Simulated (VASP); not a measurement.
# HfOs (Pm-3m) in VASP: settings compared

One crystal, HfOs, is run at these levels: r2SCAN, LAK, r2SCAN+rVV10; tasks: relaxation of cell and atoms, relaxation of the atoms, single point.

Everything below comes from runs of VASP 6.6.1. Logs are shortened: lines on timing, memory, paths and dates and some standing lists are left out, and cuts for length are marked.

**1. Starting point**

It takes space group Pm-3m (No. 221, cubic). Conventional cell: a = 3.239 Å, b = 3.239 Å, c = 3.239 Å, α = 90.00°, β = 90.00°, γ = 90.00°. Os (site symmetry m-3m) is surrounded by 8 Hf at 2.81 Å. Hf (site symmetry m-3m) has 8 Os at 2.81 Å as nearest neighbours.

**2. Relaxation of cell and atoms, r2SCAN**

INCAR

```
PREC = Accurate
ENCUT = 600
EDIFF = 1E-7
ISMEAR = 1
SIGMA = 0.1
LREAL = F
LASPH = T
NELM = 80
ALGO = Normal
ISIF = 3
LWAVE = F
LCHARG = F
METAGGA = R2SCAN
LMIXTAU = T
IBRION = 2
NSW = 40
EDIFFG = -0.01
```

KPOINTS

```
Automatic mesh
0
Gamma
  8 8 8
```

POSCAR

```
HfOs
1.0
    3.2390000000      0.0000000000      0.0000000000
    0.0000000000      3.2390000000      0.0000000000
    0.0000000000      0.0000000000      3.2390000000
Os Hf
1 1
Direct
    0.5000000000      0.5000000000      0.5000000000
    0.0000000000      0.0000000000      0.0000000000
```

Potentials or basis: VASP PAW PBE potentials, release 64 (Os, Hf_pv).

Run with:

```
$ cat potpaw_PBE.64/Os/POTCAR potpaw_PBE.64/Hf_pv/POTCAR > POTCAR
$ mpirun -np 1 vasp_std > vasp.out
```

OUTCAR:

```text
PREC = Accurate
   ENCUT = 600
   EDIFF = 1E-7
   ISMEAR = 1
   LREAL = F
   LASPH = T
   NELM = 80
   ISIF = 3
   METAGGA = R2SCAN
   IBRION = 2
   NSW = 40
   EDIFFG = -0.01

 ion  position               nearest neighbor table
   1  0.500  0.500  0.500-   2 2.81   2 2.81   2 2.81   2 2.81   2 2.81   2 2.81   2 2.81   2 2.81

   2  0.000  0.000  0.000-   1 2.81   1 2.81   1 2.81   1 2.81   1 2.81   1 2.81   1 2.81   1 2.81

  LATTYP: Found a simple cubic cell.
 ALAT       =     3.2390000000

  Lattice vectors:

 A1 = (   3.2390000000,   0.0000000000,   0.0000000000)
 A2 = (   0.0000000000,   3.2390000000,   0.0000000000)
 A3 = (   0.0000000000,   0.0000000000,   3.2390000000)

Analysis of symmetry for initial positions (statically):
=====================================================================
 Subroutine PRICEL returns:
 Original cell was already a primitive cell.

 Routine SETGRP: Setting up the symmetry group for a
 simple cubic supercell.

 Subroutine GETGRP returns: Found 48 space group operations
 (whereof 48 operations were pure point group operations)
 out of a pool of 48 trial point group operations.

The static configuration has the point symmetry O_h .

Analysis of symmetry for dynamics (positions and initial velocities):
=====================================================================
 Subroutine PRICEL returns:
 Original cell was already a primitive cell.

 Routine SETGRP: Setting up the symmetry group for a
 simple cubic supercell.

 Subroutine GETGRP returns: Found 48 space group operations
 (whereof 48 operations were pure point group operations)
 out of a pool of 48 trial point group operations.

The dynamic configuration has the point symmetry O_h .

 Subroutine INISYM returns: Found 48 space group operations
 (whereof 48 operations are pure point group operations),
 and found     1 'primitive' translations

----------------------------------------------------------------------------------------

                                     Primitive cell

  volume of cell :      33.9807

  direct lattice vectors                    reciprocal lattice vectors
     3.239000000  0.000000000  0.000000000     0.308737265  0.000000000  0.000000000
     0.000000000  3.239000000  0.000000000     0.000000000  0.308737265  0.000000000
     0.000000000  0.000000000  3.239000000     0.000000000  0.000000000  0.308737265

  length of vectors
     3.239000000  3.239000000  3.239000000     0.308737265  0.308737265  0.308737265

  position of ions in fractional coordinates (direct lattice)
     0.500000000  0.500000000  0.500000000
     0.000000000  0.000000000  0.000000000

  ion indices of the primitive-cell ions
   primitive index   ion index
                 1           1
                 2           2

----------------------------------------------------------------------------------------

 KPOINTS: Automatic mesh

Automatic generation of k-mesh.
 Grid dimensions read from file:
 generate k-points for:    8    8    8

 Generating k-lattice:

  Cartesian coordinates                     Fractional coordinates (reciprocal lattice)
     0.038592158  0.000000000  0.000000000     0.125000000  0.000000000  0.000000000
     0.000000000  0.038592158  0.000000000     0.000000000  0.125000000  0.000000000
     0.000000000  0.000000000  0.038592158     0.000000000  0.000000000  0.125000000

  Length of vectors
     0.038592158  0.038592158  0.038592158

  Shift w.r.t. Gamma in fractional coordinates (k-lattice)
     0.000000000  0.000000000  0.000000000

 Subroutine IBZKPT returns following result:
 ===========================================

 Found     35 irreducible k-points:

 Following reciprocal coordinates:
            Coordinates               Weight
  0.000000  0.000000  0.000000      1.000000
  0.125000  0.000000  0.000000      6.000000
  0.250000  0.000000  0.000000      6.000000
  0.375000  0.000000  0.000000      6.000000
  0.500000  0.000000  0.000000      3.000000
  0.125000  0.125000  0.000000     12.000000
[... 16 lines left out ...]
  0.375000  0.375000  0.125000     24.000000
  0.500000  0.375000  0.125000     24.000000
 [... further k-points ...]
   k-points           NKPTS =     35   k-points in BZ     NKDIM =     35   number of bands    NBANDS=     13
   number of dos      NEDOS =    301   number of ions     NIONS =      2
   total plane-waves  NPLWV =  21952
   dimension x,y,z NGX =    28 NGY =   28 NGZ =   28
   dimension x,y,z NGXF=    56 NGYF=   56 NGZF=   56
   ions per type =               1   1
   NGX,Y,Z   is equivalent  to a cutoff of  14.37, 14.37, 14.37 a.u.
   NGXF,Y,Z  is equivalent  to a cutoff of  28.74, 28.74, 28.74 a.u.
 SYSTEM =  unknown system
   PREC   = accura    normal or accurate (medium, high low for compatibility)
   ISTART =      0    job   : 0-new  1-cont  2-samecut
   ICHARG =      2    charge: 1-file 2-atom 10-const
   ISPIN  =      1    spin polarized calculation?
   LNONCOLLINEAR =      F non collinear calculations
   LSORBIT =      F    spin-orbit coupling
   LASPH  =      T    aspherical Exc in radial PAW
   ENCUT  =  600.0 eV  44.10 Ry    6.64 a.u.   6.47  6.47  6.47*2*pi/ulx,y,z
   NELM   =     80;   NELMIN=  2; NELMDL= -5     # of ELM steps
   EDIFF  = 0.1E-06   stopping-criterion for ELM
   LREAL  =      F    real-space projection
   EDIFFG = -.1E-01   stopping-criterion for IOM
   NSW    =     40    number of steps for IOM
   IBRION =      2    ionic relax: 0-MD 1-quasi-New 2-CG
   NFREE  =      1    steps in history (QN), initial steepest desc. (CG)
   ISIF   =      3    stress and relaxation
   ISYM   =      2    0-nonsym 1-usesym 2-fastsym
   POTIM  = 0.5000    time-step for ionic-motion
   TEBEG  =    0.0;   TEEND  =   0.0 temperature during run
   PSTRESS=    0.0 pullay stress
   NELECT =      18.0000    total number of electrons
   NUPDOWN=      -1.0000    fix difference up-down
   EMIN   =  10.00;   EMAX   =-10.00  energy-range for DOS
   EFERMI =   0.00;   METHOD = LEGACY
   ISMEAR =     1;   SIGMA  =   0.10  broadening in eV -4-tet -1-fermi 0-gaus
   EFERMI_NEDOS =   21; number of points for ismear=-14 and -15
   IALGO  =     38    algorithm
   IMIX   =      4    mixing-type and parameters
     AMIX     =   0.40;   BMIX     =  1.00
     AMIX_MAG =   1.60;   BMIX_MAG =  1.00
  volume/ion in A,a.u.               =      16.99       114.66
  Fermi-wavevector in a.u.,A,eV,Ry     =   1.324610  2.503150 23.872671  1.754592
  Thomas-Fermi vector in A             =   2.454132
   LORBIT       =      0    0 simple, 1 ext, 2 COOP (PROOUT), +10 PAW based schemes
   METAGGA = R2SCAN    functional components
   LHFCALC =     F    Hartree Fock is set to
   AEXX    =    0.0000 exact exchange contribution
   IVDW    =     0    specifies the selected vdW correction
   LEPSILON=     F    determine dielectric tensor
   LRPA    =     F    only Hartree local field effects (RPA)
 conjugate gradient relaxation of ions
 non-spin polarized calculation
 Methfessel and Paxton  Order N= 1 SIGMA  =   0.10
  energy-cutoff  :      600.00
  volume of cell :       33.98
 maximum number of plane-waves:      1145
 NGX is ok and might be reduce to    28
   NGX = 13   NGY = 13   NGZ = 13

 number of electron      18.0000002 magnetization

 Free energy of the ion-electron system (eV)
  ---------------------------------------------------
  ext. energy  EPLUGINS =         0.00000000
  ---------------------------------------------------
  free energy    TOTEN  =       -99.81433419 eV

  energy without entropy =      -99.81435622  energy(sigma->0) =      -99.81434153

 E-fermi :   7.0775     XC(G=0): -13.8420

 val. band max:        7.0480619431   @ k =   0.5000   0.1250   0.0000
 cond. band min:       7.1748047017   @ k =   0.5000   0.5000   0.1250
 fundamental gap:      0.1267427586
 Fermi energy:         7.0775493863

 k-point     1 :       0.0000    0.0000    0.0000
  band No.  band energies     occupation
      1     -24.5376      2.00000
      2     -24.5376      2.00000
      3     -24.5376      2.00000
      4      -2.4749      2.00000
      5       1.5040      2.00000
      6       1.5040      2.00000
      7       5.2614      2.00000
      8       5.2614      2.00000
      9       5.2614      2.00000
     10       9.8035      0.00000
     11       9.8035      0.00000
     12      13.3198      0.00000
     13      13.3198      0.00000

 k-point     2 :       0.1250    0.0000    0.0000
  band No.  band energies     occupation
      1     -24.6000      2.00000
      2     -24.5352      2.00000
      3     -24.5352      2.00000
      4      -2.1051      2.00000
      5       1.6779      2.00000
      6       1.7673      2.00000
      7       5.2019      2.00000
      8       5.2019      2.00000
      9       5.3693      2.00000
     10       9.3137      0.00000
     11       9.9317      0.00000
     12      11.8099      0.00000
     13      11.8099      0.00000

 k-point     3 :       0.2500    0.0000    0.0000
  band No.  band energies     occupation
      1     -24.7477      2.00000
      2     -24.5295      2.00000
      3     -24.5295      2.00000
      4      -1.0691      2.00000
      5       2.1753      2.00000
      6       2.3756      2.00000
      7       5.0833      2.00000
      8       5.0833      2.00000
      9       5.6557      2.00000
     10       8.1381     -0.00000
     11       9.8419      0.00000
     12      10.0810      0.00000
     13      10.0810      0.00000
[... 305 lines left out ...]
 k-point    23 :       0.3750    0.3750    0.1250
  band No.  band energies     occupation
      1     -24.8286      2.00000
      2     -24.8151      2.00000
      3     -24.5453      2.00000
      4       1.2821      2.00000
      5       1.8883      2.00000
      6       3.5963      2.00000
      7       3.8498      2.00000
      8       5.3145      2.00000
      9       5.3328      2.00000
     10       8.3780     -0.00000
     11       9.1311      0.00000
     12      10.0267      0.00000
     13      12.6012      0.00000

 k-point    24 :       0.5000    0.3750    0.1250
  band No.  band energies     occupation
      1     -24.8724      2.00000
      2     -24.8119      2.00000
      3     -24.5399      2.00000
      4       1.3714      2.00000
      5       1.6003      2.00000
      6       3.5455      2.00000
      7       3.5879      2.00000
      8       5.6068      2.00000
      9       6.5760      2.00000
     10       7.8369     -0.00000
     11       8.9035     -0.00000
     12      10.2392      0.00000
     13      12.9970      0.00000

 [... further k-points ...]

------------------------ aborting loop because EDIFF is reached ----------------------------------------

  FORCE on cell =-STRESS in cart. coord.  units (eV):
  Direction    XX          YY          ZZ          XY          YZ          ZX
  --------------------------------------------------------------------------------------
  -------------------------------------------------------------------------------------
  Total       -0.0192486     -0.0192486     -0.0192486      0.0000000      0.0000000      0.0000000
  in kB       -0.9075630     -0.9075630     -0.9075630      0.0000000      0.0000000      0.0000000
  external PRESSURE =      -0.9075630 kB  Pullay stress =       0.0000000 kB

 VOLUME and BASIS-vectors are now :
 -----------------------------------------------------------------------------
  energy-cutoff  :      600.00
  volume of cell :       33.98
      direct lattice vectors                 reciprocal lattice vectors
     3.239000000  0.000000000  0.000000000     0.308737265  0.000000000  0.000000000
     0.000000000  3.239000000  0.000000000     0.000000000  0.308737265  0.000000000
     0.000000000  0.000000000  3.239000000     0.000000000  0.000000000  0.308737265

 POSITION                                       TOTAL-FORCE (eV/Angst)
 -----------------------------------------------------------------------------------
      1.61950      1.61950      1.61950         0.000000      0.000000      0.000000
      0.00000      0.00000      0.00000         0.000000      0.000000      0.000000
 -----------------------------------------------------------------------------------
    total drift:                               -0.000000      0.000000      0.000000

  FREE ENERGIE OF THE ION-ELECTRON SYSTEM (eV)
  ---------------------------------------------------
  free  energy   TOTEN  =       -99.8143341895 eV

  energy  without entropy=      -99.8143562236  energy(sigma->0) =      -99.81434153

 reached required accuracy - stopping structural energy minimisation
```

Run time: 62 s. Hardware: 1 thread of Intel Xeon Platinum 8488C (Sapphire Rapids), shared host; peak memory 0.18 GiB.

Results:

```
Free energy             : -99.8143 eV
Pressure after relaxing : -0.1 GPa
Band gap on the k mesh  : none (metal or under the smearing width)
```

Final structure:
```
Os Hf
1.0
     3.23900    0.00000    0.00000
     0.00000    3.23900    0.00000
     0.00000    0.00000    3.23900
Os Hf
1 1
Direct
  0.50000 0.50000 0.50000
  0.00000 0.00000 0.00000
```

Levels at points of the mesh, in eV from the Fermi level:
```csv
k point,band 7,band 8,band 9,band 10,band 11,band 12
"(0.00, 0.00, 0.00)",-1.82,-1.82,-1.82,2.73,2.73,6.24
"(0.50, 0.00, 0.00)",-2.09,-2.09,-0.93,-0.90,1.14,1.42
"(0.50, 0.50, 0.00)",-3.66,0.61,0.61,0.61,0.78,3.43
"(0.50, 0.50, 0.50)",-2.23,-2.23,-2.23,0.72,0.72,4.44
```

Caveat: the relaxation stopped at its first step, so nothing moved; the PAW data sets were made with another functional, which shifts forces and pressure a little.

(Continued in part 2 of 2.)
